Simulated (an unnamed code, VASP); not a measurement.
# CuI (Marshite) in two plane-wave programs

Aim: how closely do two programs agree when they are given the same cell, functional and k mesh? The cell is taken from a series of runs on this material, whose earlier steps may have relaxed, scaled, displaced or heated it; both programs get it as it stands.

Main program and level: unnamed code; plane waves, with VASP 6.6.1 beside it; LDA.

### Step 1. The starting structure

It takes space group F-43m (No. 216, cubic). The conventional cell has a = 5.862 Å, b = 5.862 Å, c = 5.862 Å, α = 90.00°, β = 90.00°, γ = 90.00°. Nearest to Cu lie 4 I at 2.54 Å. Nearest to I lie 4 Cu at 2.54 Å. Farther neighbours and most contacts between anions are not listed.

### Step 2. The unnamed code: relaxation of cell and atoms, LDA

The unnamed code runs on its default PAW (the set named soft_2) files.

The relaxed volume is the usual yardstick between codes: in a stiff, nearly cubic crystal its relative difference is about their pressure difference at one cell divided by the bulk modulus.

Input file input.yaml:

```yaml
crystal:
  lattice:
    - [0.0, 2.9310411512, 2.9310411512]
    - [2.9310411512, 0.0, 2.9310411512]
    - [2.9310411512, 2.9310411512, 0.0]
  atoms:
    - { symbol: Cu, position: [0.75, 0.75, 0.75] }
    - { symbol: I, position: [0.0, 0.0, 0.0] }
kpoints:
  mp_grid: { grid: [8, 8, 8] }
hamiltonian:
  xc: lda
scf:
  occupations: { method: gaussian, width: 0.02 }
output:
  forces: true
  stress: true
  eigenvalues: true
  write_density: true
  write_potential: true
  elf: true
  volumetric_format: npy
relax:
  adjacent_minimum: "off"
  f_tol: 0.005
  max_steps: 80
  cell: { stress_tol: 0.05 }
```

The run is started by

```sh
$ dft run input.yaml --threads 2 --pin off --max-ram 5120MiB --backend cpu --events-out ev --progress --plain --runs-dir out
```

Numbers of over 12 decimals in the logs are rounded to 6 here.

What it wrote:

```text
Engine: dft, x86_64-unknown-linux-gnu
Pseudopotentials: kind: paw
Pseudopotential: Cu, paw, valence charge 19, recommended cutoff 420 eV (normal), Cu.paw
Pseudopotential: I, paw, valence charge 17, recommended cutoff 420 eV (normal), I.paw
Functional definition: SPW92
  exchange = slater_x
  correlation = pw_c
Crystal: 2 atoms, lattice volume = 50.361 Å³
Basis set: ecut = 420 eV, 941 PW (Γ)
Bands: 22, of which v1, the nominal top of the filled ones, is band 18 counted from 1 (17 counted from 0)
Symmetry: 24 space group operations
Space group: F-43m (ITA 216), of the structure as read, at distance tolerance 3.7e-5 Å
k-points: 29 of 512 (time reversal used)
Non-local potential: Cu, projectors of the file, l = 0: 3, l = 1: 2, l = 2: 3, l = 3: 1
Non-local potential: I, projectors of the file, l = 0: 2, l = 1: 2, l = 2: 2, l = 3: 2
PAW form: soft (Blöchl's): semilocal exchange-correlation on the pseudo side does not see the compensation charge
PAW frozen core: Cu, regenerated for the run's functional, and the local potential with it (the file was generated under x = pbe(κ = 0.804, μ = 0.219515), c = pbe(β = 0.066725))
PAW frozen core: I, regenerated for the run's functional, and the local potential with it (the file was generated under x = pbe(κ = 0.804, μ = 0.219515), c = pbe(β = 0.066725))
PAW one-centre angular grid: Cu, 590 points (default); XC on 64 Gauss nodes
PAW one-centre angular grid: I, 590 points (default); XC on 64 Gauss nodes
Initial density: superposition of atomic densities (neutral atoms: chi_scale 0, normalization atom), corrected by the library's trained network
Initial wavefunctions: pseudopotential atomic-orbital guess
Functional: x = slater, c = lda
SCF iter   1: F=—  HF=-13911.807329 eV  |F-HF|=—  |Δ(HF+E_count)|=         —  Δρ=1.13e-2  dr2=2.84e-2  ethr=1.77e-3  ⟨swp⟩=6.2  Hψ=3162  notcnv=0
preconditioner: auto → none  [insulator: Δε(μ)=1.131 eV  Ē_g=9.391 eV  σ=0.020 eV  W_gap=1.00  n_scr=14 (ndim 8)  ℏωp=22.2 eV  f_vac=0.149  D(μ)=0.00/eV (n_scr^D=0)  ε∞_Penn≈6.6]
SCF iter   2: F=—  HF=-13911.813088 eV  |F-HF|=—  |Δ(HF+E_count)|=   5.76e-3  Δρ=1.24e-2  dr2=5.36e-2  ethr=7.90e-5  ⟨swp⟩=2.6  Hψ=1528  notcnv=0
SCF iter   3: F=—  HF=-13911.799604 eV  |F-HF|=—  |Δ(HF+E_count)|=   1.35e-2  Δρ=3.01e-3  dr2=1.91e-3  ethr=7.90e-5  ⟨swp⟩=2.7  Hψ=1270  notcnv=0
SCF iter   4: F=—  HF=-13911.799342 eV  |F-HF|=—  |Δ(HF+E_count)|=   2.62e-4  Δρ=5.50e-4  dr2=6.20e-5  ethr=5.31e-6  ⟨swp⟩=2.0  Hψ=1041  notcnv=0
SCF iter   5: F=—  HF=-13911.799337 eV  |F-HF|=—  |Δ(HF+E_count)|=   5.02e-6  Δρ=8.10e-5  dr2=2.22e-6  ethr=1.72e-7  ⟨swp⟩=1.1  Hψ=665  notcnv=0
SCF iter   6: F=-13911.799337 eV  HF=-13911.799337 eV  |F-HF|=5.07e-10  |Δ(HF+E_count)|=   4.08e-7  Δρ=3.19e-6  dr2=2.88e-9  ethr=2.78e-10  ⟨swp⟩=8.6  Hψ=4922  notcnv=0
SCF 1 converged in 6 iterations: F = -13911.799337 eV  dr2 = 2.88e-9
  greatest PAW one-centre occupation: 1.000 electrons in one spin orbital (limit 2), on the Cu atom at site 0 (counted from 0), in its partial waves of l = 0
relax step   1: F+E_penalty+E_count = -13911.79933701 eV  Δ(F+E_penalty+E_count) = +0.000e0 eV  max|allowed force component| = 4.626e-17 eV/Å  Δτ_max = 0.0000 Å  P = -0.004 GPa  Ω = 50.361 Å³  (6 SCF iters, dr2 threshold 1.00e-7 eV, accepted)
Initial density: handed on by an earlier stage of this run
Initial wavefunctions: pseudopotential atomic-orbital guess (no wavefunctions were taken with the density)
iter 1 solved again at ethr=5.68e-7 eV; its pass at ethr=3.10e-3 eV (dr2=2.05e-4 eV) is discarded
SCF iter   1: F=—  HF=-13911.799336 eV  |F-HF|=—  |Δ(HF+E_count)|=         —  Δρ=4.01e-6  dr2=5.59e-9  ethr=5.68e-7  ⟨swp⟩=3.2  Hψ=4724  notcnv=0
eigensolver tolerance schedule: the retry pair's looser diagonalisation over-reported the residual by 36579.82 of it (diagonalisation noise at an unbounded share of the residual, at the tolerance the schedule requests for it); recorded, not acted on — ethr = c·dr2/N_el stays at c = 1.0e-1
preconditioner: auto → none  [insulator: Δε(μ)=1.220 eV  Ē_g=9.457 eV  σ=0.020 eV  W_gap=1.00  n_scr=14 (ndim 8)  ℏωp=22.2 eV  f_vac=0.137  D(μ)=0.00/eV (n_scr^D=0)  ε∞_Penn≈6.5]
SCF iter   2: F=—  HF=-13911.799337 eV  |F-HF|=—  |Δ(HF+E_count)|=   1.37e-6  Δρ=8.26e-6  dr2=1.91e-8  ethr=1.55e-11  ⟨swp⟩=3.5  Hψ=1586  notcnv=0
SCF iter   3: F=—  HF=-13911.799337 eV  |F-HF|=—  |Δ(HF+E_count)|=   4.14e-9  Δρ=1.71e-6  dr2=6.04e-10  ethr=1.55e-11  ⟨swp⟩=2.1  Hψ=1135  notcnv=0
SCF iter   4: F=—  HF=-13911.799337 eV  |F-HF|=—  |Δ(HF+E_count)|=  2.87e-10  Δρ=1.04e-6  dr2=2.79e-10  ethr=1.68e-12  ⟨swp⟩=2.8  Hψ=1161  notcnv=0
SCF iter   5: F=—  HF=-13911.799337 eV  |F-HF|=—  |Δ(HF+E_count)|=  6.73e-11  Δρ=3.30e-7  dr2=2.29e-11  ethr=1.00e-12  ⟨swp⟩=2.0  Hψ=785  notcnv=0
SCF iter   6: F=-13911.799337 eV  HF=-13911.799337 eV  |F-HF|=1.82e-12  |Δ(HF+E_count)|=  7.28e-12  Δρ=1.12e-7  dr2=3.12e-12  ethr=1.00e-12  ⟨swp⟩=6.8  Hψ=3112  notcnv=0
SCF 2 converged in 6 iterations: F = -13911.799337 eV  dr2 = 3.12e-12
relax step   2: F+E_penalty+E_count = -13911.79933701 eV  Δ(F+E_penalty+E_count) = -4.147e-10 eV  max|allowed force component| = 6.476e-17 eV/Å  Δτ_max = 0.0000 Å  P = -0.004 GPa  Ω = 50.361 Å³  stress off target by 3.64e-3 GPa  SCF on the basis re-selected at this cell (its energy is not comparable with the rows above)  (6 SCF iters)
basis re-selected at this cell: Δ(F+E_penalty+E_count) = -4.147e-10 eV, ΔP = -0.000 GPa vs the last step (what re-selecting the basis moved, of the pressure what is left beyond the Pulay correction that the steps carried, after the strain that the cell walked since its last selection, with what the two solves' SCF thresholds leave and, on support functions, any second-order correction that the steps lacked; it is no  [...]
SCF converged after 6 iterations
Free energy (F): -13911.799337 eV
Harris-Foulkes:  -13911.799337 eV  (|F-HF|=1.82e-12)
Internal energy: -13911.799337 eV  (E = F + TS)
E sigma→0 (E₀):  -13911.799337 eV
Fermi energy:    9.938985 eV
--- Per-component energies (eV) ---
  E_band       = -834.289811
  E_kinetic    = 492.634807
  E_local      = -7387.653469  (includes V_loc(G=0)·N_el)
  E_nonlocal   = 320.761044
  E_hartree    = 3437.317689
  E_xc         = -215.448861
  E_vxc        = -243.034097  (∫ρ·V_xc dr)
  E_paw        = -6264.131078  (= ΣΔE_a)
  E_vpaw       = -891.633649  (= ΣTr[D̂ρ^β])
  E_aug_tail   = 0.000298  (compensation charges beyond the density's cutoff)
  E_ewald      = -4296.510642
  E_core_change = 1.230875  (= ΣΔE_core)
  E_smearing   = -0.000000  (= −TS)
  E_closure    = -0.000000  (closes the sum)
  Σ components = -13911.799337   (vs F -13911.799337, Δ=0.00e0)
--- Forces (eV/Å), atoms counted from 1 ---
  atom   1  Cu     0.00000000     0.00000000     0.00000000
  atom   2  I     -0.00000000     0.00000000    -0.00000000
  max |Σ_I F_I| component: 2.08e-17 eV/Å
--- Stress (GPa, compression-positive) ---
       -0.003635       0.000000      -0.000000
       -0.000000      -0.003635       0.000000
       -0.000000       0.000000      -0.003635
  P = ⅓ Tr σ = -0.0036 GPa (-0.036 kbar)
--- Band table (eV; the first three rows and the last of 29) ---
  k-point 0: bands = [... 14 lower, 6.9614, 9.3286, 9.3286, 9.3286, 10.5490, 14.0876, 14.0876, 14.0876]
  k-point 1: bands = [... 14 lower, 6.9534, 8.5417, 9.1782, 9.1782, 11.2981, 14.0362, 14.3396, 14.3396]
  k-point 2: bands = [... 14 lower, 6.9488, 7.6946, 8.8538, 8.8538, 11.6368, 14.7132, 14.7132, 14.9418]
  k-point 28: bands = [... 14 lower, 6.8900, 7.0596, 7.2725, 7.6837, 13.9092, 14.1592, 15.3792, 15.5848]
--- Relaxed structure (1 steps of the walk, 1 accepted, 1 SCFs on fresh bases) ---
  F+E_penalty+E_count = -13911.79933701 eV   max|allowed force component| = 6.476e-17 eV/Å   (the final SCF, on the basis selected at the relaxed cell)
  cell:  # Å, volume = 50.3612 Å³
    - [0.0, 2.9310411512, 2.9310411512]
    - [2.9310411512, 0.0, 2.9310411512]
    - [2.9310411512, 2.9310411512, 0.0]
  atoms:
    - { symbol: Cu, position: [0.75, 0.75, 0.75] }
    - { symbol: I, position: [0.0, 0.0, 0.0] }
```

Wall time 1.2 s (2 threads of AMD EPYC 9R45 (Zen 5), shared host); peak memory 0.43 GiB.

Reading the cycles: dr2 is the Hartree energy of the density residual (eV), the measure of convergence; HF is the Harris–Foulkes estimate of the energy, which meets the free energy F at convergence.

### Step 3. VASP: relaxation of cell and atoms, LDA

The same cell, functional (in two slightly different forms), mesh and smearing now go to VASP, with its own data sets.

Lines of VASP's logs that name or quote its potential files are left out.

Input file INCAR:

```
ALGO = Normal
EDIFF = 1E-6
EDIFFG = -0.005
ENCUT = 600
IBRION = 2
ISIF = 3
ISMEAR = 0
LASPH = True
LCHARG = False
LREAL = False
LWAVE = False
NELM = 80
NSW = 100
PREC = Accurate
SIGMA = 0.02
```

Input file POSCAR:

```
CuI
1.0
    0.0000000000      2.9310411512      2.9310411512
    2.9310411512      0.0000000000      2.9310411512
    2.9310411512      2.9310411512      0.0000000000
Cu I
1 1
Direct
    0.7500000000      0.7500000000      0.7500000000
    0.0000000000      0.0000000000      0.0000000000
```

Input file KPOINTS:

```
k-points
0
Gamma
  8 8 8
```

PAW data sets: Cu and I (LDA family, release 64).

The run is started by

```sh
$ mpirun -np 1 vasp_std > vasp.out
```

What it wrote:

```text
[banner, memory and clock lines left out]
POSCAR found type information on POSCAR CuI
 POSCAR found :  2 types and       2 ions
 LDA part: xc-table for (Slater(with rela. corr.)+CA(PZ))
 , standard interpolation
 POSCAR, INCAR and KPOINTS ok, starting setup
 FFT: planning ... GRIDC
 FFT: planning ... GRID_SOFT
 FFT: planning ... GRID
 WAVECAR not read
 entering main loop
N       E                     dE             d eps       ncg     rms          rms(c)
DAV:   1     0.100973192779E+03    0.10097E+03   -0.83300E+03   754   0.170E+03
DAV:   2     0.822416709245E+00   -0.10015E+03   -0.94223E+02   759   0.286E+02
DAV:   3    -0.707550388315E+01   -0.78979E+01   -0.77648E+01  1015   0.889E+01
DAV:   4    -0.731825183020E+01   -0.24275E+00   -0.24248E+00   852   0.135E+01
DAV:   5    -0.732999880870E+01   -0.11747E-01   -0.11746E-01  1142   0.344E+00    0.647E+00
DAV:   6    -0.722111856977E+01    0.10888E+00   -0.49961E+00   798   0.704E+01    0.405E+00
DAV:   7    -0.700320423587E+01    0.21791E+00   -0.11397E+00   854   0.426E+01    0.202E+00
DAV:   8    -0.700146709129E+01    0.17371E-02   -0.73308E-02  1142   0.506E+00    0.572E-01
DAV:   9    -0.699651776889E+01    0.49493E-02   -0.17296E-02   932   0.449E+00    0.277E-01
DAV:  10    -0.699655316504E+01   -0.35396E-04   -0.78742E-04   852   0.219E-01    0.213E-01
DAV:  11    -0.699634146867E+01    0.21170E-03   -0.11475E-03   994   0.126E+00    0.413E-02
DAV:  12    -0.699634743987E+01   -0.59712E-05   -0.14594E-04   992   0.139E-01    0.421E-02
DAV:  13    -0.699634757383E+01   -0.13395E-06   -0.24252E-06   755   0.158E-02
   1 F= -.69963476E+01 E0= -.69963476E+01  d E =-.699635E+01
       N       E                     dE             d eps       ncg     rms          rms(c)
DAV:   1    -0.700455576727E+01   -0.82083E-02   -0.13604E-01   754   0.101E+01    0.707E-01
DAV:   2    -0.699959978399E+01    0.49560E-02   -0.83222E-02   784   0.103E+01    0.298E-01
DAV:   3    -0.699659375996E+01    0.30060E-02   -0.17001E-02   774   0.481E+00    0.125E-01
DAV:   4    -0.699631729967E+01    0.27646E-03   -0.91949E-04   968   0.337E-01    0.414E-02
DAV:   5    -0.699630135935E+01    0.15940E-04   -0.31987E-05  1108   0.156E-01    0.333E-02
DAV:   6    -0.699629204576E+01    0.93136E-05   -0.97192E-06  1176   0.544E-02    0.853E-03
DAV:   7    -0.699629140618E+01    0.63958E-06   -0.11821E-06   440   0.465E-02
   2 F= -.69962914E+01 E0= -.69962914E+01  d E =0.561676E-04
       N       E                     dE             d eps       ncg     rms          rms(c)
DAV:   1    -0.699979859835E+01   -0.35066E-02   -0.55753E-02   754   0.643E+00    0.458E-01
DAV:   2    -0.699787095092E+01    0.19276E-02   -0.36077E-02   769   0.660E+00    0.200E-01
DAV:   3    -0.699650342806E+01    0.13675E-02   -0.74020E-03   759   0.325E+00    0.769E-02
DAV:   4    -0.699639859795E+01    0.10483E-03   -0.39063E-04   799   0.151E-01    0.294E-02
DAV:   5    -0.699638971258E+01    0.88854E-05   -0.22466E-05  1060   0.154E-01    0.228E-02
DAV:   6    -0.699638647478E+01    0.32378E-05   -0.48952E-06  1019   0.268E-02    0.904E-03
DAV:   7    -0.699638575813E+01    0.71665E-06   -0.86574E-07   473   0.406E-02
   3 F= -.69963858E+01 E0= -.69963858E+01  d E =-.381843E-04
[... lines that VASP prints between these steps are left out, but for these:]
 reached required accuracy - stopping structural energy minimisation
```

Hardware: 1 MPI rank of an x86-64 processor (model not recorded), shared host.

OUTCAR, selected parts (step 3):

```text
 ion  position               nearest neighbor table
   1  0.750  0.750  0.750-   2 2.54   2 2.54   2 2.54   2 2.54
   2  0.000  0.000  0.000-   1 2.54   1 2.54   1 2.54   1 2.54

----------------------------------------------------------------------------------------

  volume of cell :      50.3612

  direct lattice vectors                    reciprocal lattice vectors
     0.000000000  2.931041151  2.931041151    -0.170587847  0.170587847  0.170587847
     2.931041151  0.000000000  2.931041151     0.170587847 -0.170587847  0.170587847
     2.931041151  2.931041151  0.000000000     0.170587847  0.170587847 -0.170587847

 Following reciprocal coordinates:
            Coordinates               Weight
  0.000000  0.000000  0.000000      1.000000
  0.125000  0.000000  0.000000      8.000000
  0.250000  0.000000  0.000000      8.000000
  0.375000  0.000000  0.000000      8.000000
  0.500000  0.000000  0.000000      4.000000
  0.125000  0.125000  0.000000      6.000000
  0.250000  0.125000  0.000000     24.000000
  0.375000  0.125000  0.000000     24.000000
  0.500000  0.125000  0.000000     24.000000
 -0.375000  0.125000  0.000000     24.000000
 -0.250000  0.125000  0.000000     24.000000
 -0.125000  0.125000  0.000000     12.000000
  0.250000  0.250000  0.000000      6.000000
  0.375000  0.250000  0.000000     24.000000
  0.500000  0.250000  0.000000     24.000000
 -0.375000  0.250000  0.000000     24.000000
 -0.250000  0.250000  0.000000     12.000000
  0.375000  0.375000  0.000000      6.000000
  0.500000  0.375000  0.000000     24.000000
 -0.375000  0.375000  0.000000     12.000000
  0.500000  0.500000  0.000000      3.000000
  0.375000  0.250000  0.125000     24.000000
  0.500000  0.250000  0.125000     48.000000
 -0.375000  0.250000  0.125000     24.000000
 [... further k-points ...]
   k-points           NKPTS =     29   k-points in BZ     NKDIM =     29   number of bands    NBANDS=     13
   number of dos      NEDOS =    301   number of ions     NIONS =      2
   total plane-waves  NPLWV =  46656
[...]
2      -0.6437      2.00000
      3       1.0055      2.00000
      4       1.2657      2.00000
      5       2.9371      2.00000
      6       2.9579      2.00000
      7       3.1229      2.00000
      8       3.9868      2.00000
      9       4.4385      2.00000
     10       8.1887      0.00000
     11      10.2866      0.00000
     12      10.9880      0.00000
     13      12.5989      0.00000

 k-point    11 :      -0.2500    0.1250    0.0000
  band No.  band energies     occupation
      1      -8.7515      2.00000
      2      -0.0916      2.00000
      3       1.0470      2.00000
      4       1.2675      2.00000
      5       2.8998      2.00000
      6       2.9719      2.00000
      7       3.4793      2.00000
      8       4.1149      2.00000
      9       4.7898      2.00000
     10       8.3178      0.00000
     11      10.4920      0.00000
     12      10.8427      0.00000
     13      11.1205      0.00000

 k-point    12 :      -0.1250    0.1250    0.0000
  band No.  band energies     occupation
      1      -9.0013      2.00000
      2       0.5387      2.00000
      3       1.1386      2.00000
      4       1.2418      2.00000
      5       2.9079      2.00000
      6       2.9559      2.00000
      7       4.0992      2.00000
      8       4.5238      2.00000
      9       5.1073      2.00000
     10       8.0368      0.00000
     11       9.8678      0.00000
     12      10.4722      0.00000
     13      10.9503      0.00000

 k-point    13 :       0.2500    0.2500    0.0000
  band No.  band energies     occupation
      1      -8.7947      2.00000
      2       0.1194      2.00000
      3       1.1790      2.00000
      4       1.1790      2.00000
      5       2.8276      2.00000
      6       2.9963      2.00000
      7       3.9333      2.00000
      8       4.1848      2.00000
      9       4.1848      2.00000
     10       8.3855      0.00000
     11       8.7889      0.00000
     12      12.2371      0.00000
     13      12.2371      0.00000

 [... further k-points ...]

------------------------ aborting loop because EDIFF is reached ----------------------------------------

  FORCE on cell =-STRESS in cart. coord.  units (eV):
  Direction    XX          YY          ZZ          XY          YZ          ZX
  --------------------------------------------------------------------------------------
  augment    56.80897    56.80897    56.80897    -0.00001    -0.00001    -0.00001
  -------------------------------------------------------------------------------------
  Total       -0.0011128     -0.0011128     -0.0011128      0.0000000      0.0000000      0.0000000
  in kB       -0.0353337     -0.0353337     -0.0353337      0.0000000      0.0000000      0.0000000
  external PRESSURE =      -0.0353337 kB  Pullay stress =       0.0000000 kB

 VOLUME and BASIS-vectors are now :
 -----------------------------------------------------------------------------
  energy-cutoff  :      600.00
  volume of cell :       50.46
      direct lattice vectors                 reciprocal lattice vectors
    -0.000000000  2.932916602  2.932916602    -0.170478765  0.170478765  0.170478765
     2.932916602  0.000000000  2.932916602     0.170478765 -0.170478765  0.170478765
     2.932916602  2.932916602  0.000000000     0.170478765  0.170478765 -0.170478765

 POSITION                                       TOTAL-FORCE (eV/Angst)
 -----------------------------------------------------------------------------------
      4.39937      4.39937      4.39937        -0.000000     -0.000000     -0.000000
      0.00000      0.00000      0.00000         0.000000      0.000000      0.000000
 -----------------------------------------------------------------------------------
    total drift:                                0.000000      0.000000      0.000000

  FREE ENERGIE OF THE ION-ELECTRON SYSTEM (eV)
  ---------------------------------------------------
  free  energy   TOTEN  =        -6.9963857581 eV

  energy  without entropy=       -6.9963857581  energy(sigma->0) =       -6.99638576

 reached required accuracy - stopping structural energy minimisation

[... 11 further parts left out ...]
```

CONTCAR:

```
CuI
   1.00000000000000
    -0.0000000000000000    2.9329166024580586    2.9329166024580586
     2.9329166024580586    0.0000000000000000    2.9329166024580586
     2.9329166024580586    2.9329166024580586    0.0000000000000000
  Cu              I
     1     1
Direct
     0.7500000000000000    0.7500000000000000    0.7500000000000000
     0.0000000000000000    0.0000000000000000    0.0000000000000000
```

### Step 4. Side by side

Known differences besides the potentials themselves: the two LDA forms differ slightly; the data sets hold 36 valence electrons in the unnamed code (on its default PAW (the set named soft_2) files) and 18 in VASP; the cutoff is 420 eV in the unnamed code and 600 eV in VASP; VASP's log shows a relativistic correction to its local exchange, the unnamed code's none; the unnamed code adds a Pulay correction to the stress that steers its cell, VASP none. Total energies have different zeros and are not compared.

The two programs side by side:

| quantity | unnamed code | VASP | difference |
| --- | --- | --- | --- |
| volume (Å³) | 50.36 | 50.46 | -0.19 % |
| edge a after relaxation, in the typed setting (Å) | 4.145 | 4.148 | -0.07 % |

### Step 5. Summary of results

- difference in volume (relaxation of cell and atoms, LDA): -0.19 %

What this shows: The difference in volume is -0.19 % (relaxation of cell and atoms, LDA), within the 1.2 % picked in this series as the mark of a large difference, as far as the stopping tolerances let one tell. The data sets hold unlike numbers of valence electrons (36 in the unnamed code and 18 in VASP), so part of the differences may come from the potentials. Such differences can come from data sets, numerical settings and the points named under the comparisons, not from the functional's error against experiment.

[Lines on the potential files, build, host, timing and source positions are cut from VASP's logs without a mark.]

[Logs are printed without paths, hosts, clocks, repeated set-up lines and the standing remarks that a program may print on its own settings, such as how far it seeks lower states.]

[Hosts, paths, dates, database ids (printed as entryN), source tags and the programs' standing remarks are cut or masked in the printed files.]

[VASP runs that did not converge can be left out without a line of their own.]
